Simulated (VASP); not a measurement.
# CsGdO3 (R-3m) in VASP: single point with PBEsol

Aim: the single point of CsGdO3 with PBEsol.

Program: VASP 6.6.1. These are calculated values, not measurements. Logs are shortened: lines on timing, memory, paths and dates and some standing lists are left out, and cuts for length are marked.

## (1) The cell of the first run

The structure is trigonal, space group R-3m (No. 166). The conventional cell has a = 6.418 Å, b = 6.418 Å, c = 7.899 Å, α = 90.00°, β = 90.00°, γ = 120.00°. Within 4.2 Å of Cs (site symmetry -3m) lie 12 O at 3.21 to 3.22 Å and 8 Gd at 3.93 to 3.95 Å. Gd (site symmetry -3m) has 6 O at 2.27 Å within 3.0 Å. Within 3.0 Å of O (site symmetry 2/m) lie 2 Gd at 2.27 Å.

## (2) Single point, PBEsol, collinear spin, ferromagnetic start

INCAR

```
SYSTEM = CsGdO3
  PREC = Accurate
  ENCUT = 520
  EDIFF = 1E-6
  ISMEAR = -1
  SIGMA = 0.1
  LREAL = .FALSE.
  LASPH = .TRUE.
  NELM = 150
  ALGO = Normal
  ISIF = 2
  LWAVE = .FALSE.
  LCHARG = .TRUE.
  ISPIN = 2
  MAGMOM = 0 7 0 0 0
  LORBIT = 11
  LMAXMIX = 6
  GGA = PS
  LELF = .TRUE.
  LVHAR = .TRUE.
  NBANDS = 34
```

KPOINTS

```
Automatic mesh
0
G
  8 8 8
  0 0 0
```

POSCAR

```
CsGdO3
1.0
    4.5454550000      0.0075757583      0.0075757583
    0.0075757583      4.5454550000      0.0075757583
    0.0075757583      0.0075757583      4.5454550000
Cs Gd O
1 1 3
Direct
    0.0000000000      0.0000000000      0.0000000000
    0.5000000000      0.5000000000      0.5000000000
    0.5000000000      0.5000000000      0.0000000000
    0.5000000000      0.0000000000      0.5000000000
    0.0000000000      0.5000000000      0.5000000000
```

Potentials or basis: VASP PAW PBE potentials, release 64 (Cs_sv, Gd, O).

On the command line:

```
$ cat potpaw_PBE.64/Cs_sv/POTCAR potpaw_PBE.64/Gd/POTCAR potpaw_PBE.64/O/POTCAR > POTCAR
$ mpirun -np 1 vasp_std > vasp.out
```

OUTCAR:

```text
SYSTEM = CsGdO3
   PREC = Accurate
   ENCUT = 520
   EDIFF = 1E-6
   ISMEAR = -1
   LREAL = .FALSE.
   LASPH = .TRUE.
   NELM = 150
   ISIF = 2
   ISPIN = 2
   LORBIT = 11
   GGA = PS

 ion  position               nearest neighbor table
   1  0.000  0.000  0.000-
   2  0.500  0.500  0.500-   3 2.27   4 2.27   5 2.27   3 2.27   4 2.27   5 2.27
   3  0.500  0.500  0.000-   2 2.27   2 2.27
   4  0.500  0.000  0.500-   2 2.27   2 2.27
   5  0.000  0.500  0.500-   2 2.27   2 2.27

  LATTYP: Found a trigonal (rhomboedric) cell.
 ALAT       =     4.5454676262
 COS(alpha) =     0.0033360926

  Lattice vectors:

 A1 = (   4.5454550000,   0.0075757583,   0.0075757583)
 A2 = (   0.0075757583,   4.5454550000,   0.0075757583)
 A3 = (   0.0075757583,   0.0075757583,   4.5454550000)

Analysis of symmetry for initial positions (statically):
=====================================================================
 Subroutine PRICEL returns:
 Original cell was already a primitive cell.

 Routine SETGRP: Setting up the symmetry group for a
 trigonal (rhombohedral) supercell.

 Subroutine GETGRP returns: Found 12 space group operations
 (whereof 12 operations were pure point group operations)
 out of a pool of 12 trial point group operations.

The static configuration has the point symmetry D_3d.

Analysis of symmetry for dynamics (positions and initial velocities):
=====================================================================
 Subroutine PRICEL returns:
 Original cell was already a primitive cell.

 Routine SETGRP: Setting up the symmetry group for a
 trigonal (rhombohedral) supercell.

 Subroutine GETGRP returns: Found 12 space group operations
 (whereof 12 operations were pure point group operations)
 out of a pool of 12 trial point group operations.

The dynamic configuration has the point symmetry D_3d.

Analysis of structural, dynamic, and magnetic symmetry:
=====================================================================
 Subroutine PRICEL returns:
 Original cell was already a primitive cell.

 Routine SETGRP: Setting up the symmetry group for a
 trigonal (rhombohedral) supercell.

 Subroutine GETGRP returns: Found 12 space group operations
 (whereof 12 operations were pure point group operations)
 out of a pool of 12 trial point group operations.

The overall configuration has the point symmetry D_3d.

 Subroutine INISYM returns: Found 12 space group operations
 (whereof 12 operations are pure point group operations),
 and found     1 'primitive' translations

----------------------------------------------------------------------------------------

                                     Primitive cell

  volume of cell :      93.9136

  direct lattice vectors                    reciprocal lattice vectors
     4.545455000  0.007575758  0.007575758     0.220001198 -0.000366059 -0.000366059
     0.007575758  4.545455000  0.007575758    -0.000366059  0.220001198 -0.000366059
     0.007575758  0.007575758  4.545455000    -0.000366059 -0.000366059  0.220001198

  length of vectors
     4.545467626  4.545467626  4.545467626     0.220001807  0.220001807  0.220001807

  position of ions in fractional coordinates (direct lattice)
     0.000000000  0.000000000  0.000000000
     0.500000000  0.500000000  0.500000000
     0.500000000  0.500000000  1.000000000
     0.500000000  1.000000000  0.500000000
     1.000000000  0.500000000  0.500000000

  ion indices of the primitive-cell ions
   primitive index   ion index
                 1           1
                 2           2
                 3           3
                 4           4
                 5           5

----------------------------------------------------------------------------------------

 KPOINTS: Automatic mesh

Automatic generation of k-mesh.
 Grid dimensions read from file:
 generate k-points for:    8    8    8

 Generating k-lattice:

  Cartesian coordinates                     Fractional coordinates (reciprocal lattice)
     0.027500150 -0.000045757 -0.000045757     0.125000000 -0.000000000 -0.000000000
    -0.000045757  0.027500150 -0.000045757    -0.000000000  0.125000000 -0.000000000
    -0.000045757 -0.000045757  0.027500150    -0.000000000 -0.000000000  0.125000000

  Length of vectors
     0.027500226  0.027500226  0.027500226

  Shift w.r.t. Gamma in fractional coordinates (k-lattice)
     0.000000000  0.000000000  0.000000000

 Subroutine IBZKPT returns following result:
 ===========================================

 Found     65 irreducible k-points:

 Following reciprocal coordinates:
            Coordinates               Weight
  0.000000  0.000000  0.000000      1.000000
  0.125000  0.000000  0.000000      6.000000
  0.250000  0.000000  0.000000      6.000000
  0.375000 -0.000000 -0.000000      6.000000
  0.500000  0.000000  0.000000      3.000000
  0.125000  0.125000 -0.000000      6.000000
[... 16 lines left out ...]
  0.250000  0.125000  0.125000      6.000000
  0.375000  0.125000  0.125000      6.000000
 [... further k-points ...]
   k-points           NKPTS =     65   k-points in BZ     NKDIM =     65   number of bands    NBANDS=     34
   number of dos      NEDOS =    301   number of ions     NIONS =      5
   total plane-waves  NPLWV =  46656
   dimension x,y,z NGX =    36 NGY =   36 NGZ =   36
   dimension x,y,z NGXF=    72 NGYF=   72 NGZF=   72
   ions per type =               1   1   3
   NGX,Y,Z   is equivalent  to a cutoff of  13.17, 13.17, 13.17 a.u.
   NGXF,Y,Z  is equivalent  to a cutoff of  26.33, 26.33, 26.33 a.u.
 SYSTEM =  CsGdO3
   PREC   = accura    normal or accurate (medium, high low for compatibility)
   ISTART =      0    job   : 0-new  1-cont  2-samecut
   ICHARG =      2    charge: 1-file 2-atom 10-const
   ISPIN  =      2    spin polarized calculation?
   LNONCOLLINEAR =      F non collinear calculations
   LSORBIT =      F    spin-orbit coupling
   LASPH  =      T    aspherical Exc in radial PAW
   ENCUT  =  520.0 eV  38.22 Ry    6.18 a.u.   8.45  8.45  8.45*2*pi/ulx,y,z
   NELM   =    150;   NELMIN=  2; NELMDL= -5     # of ELM steps
   EDIFF  = 0.1E-05   stopping-criterion for ELM
   LREAL  =      F    real-space projection
   EDIFFG = 0.1E-04   stopping-criterion for IOM
   NSW    =      0    number of steps for IOM
   IBRION =     -1    ionic relax: 0-MD 1-quasi-New 2-CG
   NFREE  =      0    steps in history (QN), initial steepest desc. (CG)
   ISIF   =      2    stress and relaxation
   ISYM   =      2    0-nonsym 1-usesym 2-fastsym
   POTIM  = 0.5000    time-step for ionic-motion
   TEBEG  =    0.0;   TEEND  =   0.0 temperature during run
   PSTRESS=    0.0 pullay stress
   NELECT =      45.0000    total number of electrons
   NUPDOWN=      -1.0000    fix difference up-down
   EMIN   =  10.00;   EMAX   =-10.00  energy-range for DOS
   EFERMI =   0.00;   METHOD = LEGACY
   ISMEAR =    -1;   SIGMA  =   0.10  broadening in eV -4-tet -1-fermi 0-gaus
   EFERMI_NEDOS =   21; number of points for ismear=-14 and -15
   IALGO  =     38    algorithm
   IMIX   =      4    mixing-type and parameters
     AMIX     =   0.40;   BMIX     =  1.00
     AMIX_MAG =   1.60;   BMIX_MAG =  1.00
  volume/ion in A,a.u.               =      18.78       126.75
  Fermi-wavevector in a.u.,A,eV,Ry     =   1.281060  2.420853 22.328726  1.641115
  Thomas-Fermi vector in A             =   2.413452
   LORBIT       =     11    0 simple, 1 ext, 2 COOP (PROOUT), +10 PAW based schemes
   GGA     = PS    functional components
   LHFCALC =     F    Hartree Fock is set to
   AEXX    =    0.0000 exact exchange contribution
   IVDW    =     0    specifies the selected vdW correction
   LEPSILON=     F    determine dielectric tensor
   LRPA    =     F    only Hartree local field effects (RPA)
 spin polarized calculation
  energy-cutoff  :      520.00
  volume of cell :       93.91
 maximum number of plane-waves:      2548
 NGX is ok and might be reduce to    36
   NGX = 17   NGY = 17   NGZ = 17

 number of electron      45.0000011 magnetization       5.0006013

 Free energy of the ion-electron system (eV)
  ---------------------------------------------------
  ext. energy  EPLUGINS =         0.00000000
  ---------------------------------------------------
  free energy    TOTEN  =       -38.14518553 eV

  energy without entropy =      -37.97679708  energy(sigma->0) =      -38.06099131

 E-fermi :   0.2635     XC(G=0): -10.0136

 val. band max:        0.2603939003   @ k =   0.5000   0.5000   0.1250
 cond. band min:       0.2651130748   @ k =  -0.3750  -0.3750   0.2500
 fundamental gap:      0.0047191745
 Fermi energy:         0.2634725435

 spin component 1

 k-point     1 :       0.0000    0.0000    0.0000
  band No.  band energies     occupation
      1     -42.0715      1.00000
      2     -19.5644      1.00000
      3     -19.5644      1.00000
      4     -19.5632      1.00000
      5     -18.7002      1.00000
      6     -15.0851      1.00000
[... 26 lines left out ...]
     33       6.5751      0.00000
     34       9.2400      0.00000

 k-point     2 :       0.1250    0.0000    0.0000
  band No.  band energies     occupation
      1     -42.0711      1.00000
      2     -19.6486      1.00000
      3     -19.5634      1.00000
      4     -19.5626      1.00000
      5     -18.6776      1.00000
      6     -15.0827      1.00000
[... 26 lines left out ...]
     33       6.8151      0.00000
     34       9.2249      0.00000
[... 775 lines left out ...]
     33       7.8017      0.00000
     34       9.6897      0.00000

 k-point    24 :       0.3750    0.1250    0.1250
  band No.  band energies     occupation
      1     -42.0688      1.00000
      2     -19.9786      1.00000
      3     -19.6363      1.00000
      4     -19.6326      1.00000
      5     -18.5909      1.00000
      6     -14.9840      1.00000
[... 26 lines left out ...]
     33       8.5534      0.00000
     34       9.4173      0.00000

 [... further k-points ...]

 spin component 2

 k-point     1 :       0.0000    0.0000    0.0000
  band No.  band energies     occupation
      1     -39.0712      1.00000
      2     -18.7286      1.00000
      3     -17.5311      1.00000
      4     -17.5311      1.00000
      5     -17.5306      1.00000
      6     -15.9206      1.00000
[... 26 lines left out ...]
     33       6.5839      0.00000
     34      10.1847      0.00000

 k-point     2 :       0.1250    0.0000    0.0000
  band No.  band energies     occupation
      1     -39.0706      1.00000
      2     -18.7340      1.00000
      3     -17.7660      1.00000
      4     -17.5295      1.00000
      5     -17.5292      1.00000
      6     -15.9355      1.00000
[... 26 lines left out ...]
     33       6.8217      0.00000
     34      10.1613      0.00000
[... 775 lines left out ...]
     33       7.8126      0.00000
     34       9.7582      0.00000

 k-point    24 :       0.3750    0.1250    0.1250
  band No.  band energies     occupation
      1     -39.0667      1.00000
      2     -18.8169      1.00000
      3     -18.3306      1.00000
      4     -17.7871      1.00000
      5     -17.7830      1.00000
      6     -15.6432      1.00000
[... 26 lines left out ...]
     33       8.6194      0.00000
     34       9.6442      0.00000

 [... further k-points ...]
[... 5 lines left out ...]
  --------------------------------------------------------------------------------------
  -------------------------------------------------------------------------------------
  Total       -1.8962620     -1.8962620     -1.8962620     -0.0462149     -0.0462149     -0.0462149
  in kB      -32.3504590    -32.3504590    -32.3504590     -0.7884316     -0.7884316     -0.7884316
  external PRESSURE =     -32.3504590 kB  Pullay stress =       0.0000000 kB

 VOLUME and BASIS-vectors are now :
 -----------------------------------------------------------------------------
  energy-cutoff  :      520.00
  volume of cell :       93.91
      direct lattice vectors                 reciprocal lattice vectors
     4.545455000  0.007575758  0.007575758     0.220001198 -0.000366059 -0.000366059
     0.007575758  4.545455000  0.007575758    -0.000366059  0.220001198 -0.000366059
     0.007575758  0.007575758  4.545455000    -0.000366059 -0.000366059  0.220001198

 POSITION                                       TOTAL-FORCE (eV/Angst)
 -----------------------------------------------------------------------------------
      0.00000      0.00000      0.00000         0.000000      0.000000     -0.000000
      2.28030      2.28030      2.28030        -0.000000      0.000000     -0.000000
      2.27652      2.27652      0.00758         0.000000     -0.000000     -0.000000
      2.27652      0.00758      2.27652        -0.000000     -0.000000     -0.000000
      0.00758      2.27652      2.27652         0.000000     -0.000000      0.000000
 -----------------------------------------------------------------------------------
    total drift:                                0.000000      0.000000      0.000000

  FREE ENERGIE OF THE ION-ELECTRON SYSTEM (eV)
  ---------------------------------------------------
  free  energy   TOTEN  =       -38.1451855316 eV

  energy  without entropy=      -37.9767970829  energy(sigma->0) =      -38.06099131

 total charge

# of ion       s       p       d       f       tot
--------------------------------------------------
    1        1.847   4.690   0.048   0.000   6.585
    2        2.034   5.642   0.519   6.959  15.154
    3        1.577   3.285   0.000   0.000   4.863
    4        1.577   3.285   0.000   0.000   4.863
    5        1.577   3.285   0.000   0.000   4.863
--------------------------------------------------
tot          8.613  20.187   0.567   6.959  36.327

 magnetization (x)

# of ion       s       p       d       f       tot
--------------------------------------------------
    1        0.001  -0.015   0.004   0.000  -0.010
    2       -0.001  -0.087   0.072   6.639   6.623
    3       -0.007  -0.495   0.000   0.000  -0.503
    4       -0.007  -0.495   0.000   0.000  -0.503
    5       -0.007  -0.495   0.000   0.000  -0.503
--------------------------------------------------
tot         -0.022  -1.588   0.076   6.639   5.105
```

Run time: 51 min. Hardware: 1 thread of AMD EPYC 7R13, shared host; peak memory 0.5 GiB.

What came out:

* Free energy: -38.1452 eV
* Pressure: -3.2 GPa
* Band gap on the k mesh: zero (filled and empty bands overlap)
* Net moment: 5.00 μB per cell
* Site moments: Cs -0.01; Gd +6.62; O -0.50 μB
* Valence electrons inside the program's atomic spheres: Cs 6.58; Gd 15.15; O 4.86

Stress tensor (GPa, compression positive):
```
-3.24 -0.08 -0.08
-0.08 -3.24 -0.08
-0.08 -0.08 -3.24
```

Levels at points of the mesh, in eV from the Fermi level:
Spin up:
| k point | band 23 | band 24 | band 25 | band 26 | band 27 | band 28 |
| --- | --- | --- | --- | --- | --- | --- |
| (0.00, 0.00, 0.00) | -0.16 | -0.15 | 0.56 | 0.57 | 0.57 | 4.94 |
| (0.50, 0.00, 0.00) | -0.70 | -0.65 | -0.45 | 0.42 | 0.43 | 5.31 |
| (0.50, 0.50, 0.00) | -1.17 | -0.04 | -0.03 | 0.20 | 0.27 | 6.65 |
| (0.50, 0.50, 0.50) | -1.11 | -1.11 | 0.30 | 0.30 | 0.30 | 7.36 |
Spin down:
| k point | band 16 | band 17 | band 18 | band 19 | band 20 | band 21 | band 22 | band 23 | band 24 | band 25 |
| --- | --- | --- | --- | --- | --- | --- | --- | --- | --- | --- |
| (0.00, 0.00, 0.00) | -1.07 | -1.07 | -0.94 | -0.94 | -0.94 | 2.96 | 3.14 | 3.14 | 3.14 | 3.41 |
| (0.50, 0.00, 0.00) | -1.57 | -1.45 | -1.44 | -0.95 | -0.94 | 2.95 | 3.02 | 3.02 | 3.11 | 3.14 |
| (0.50, 0.50, 0.00) | -1.88 | -1.09 | -1.08 | -0.96 | -0.70 | 2.97 | 2.97 | 2.97 | 2.97 | 3.12 |
| (0.50, 0.50, 0.50) | -1.71 | -1.71 | -0.68 | -0.68 | -0.68 | 2.94 | 2.96 | 2.96 | 2.96 | 2.96 |

Caveat: the cell stands under tension; the PAW data sets were made with another functional, which shifts forces and pressure a little; spin-orbit coupling is left out, which moves the levels of the heavy elements; a cell with one magnetic atom can't hold antiferromagnetic order, which such compounds often take; semilocal functionals describe open f shells poorly, which spoils levels, moments and volumes. The state reached can hang on the start; a lower one may exist.
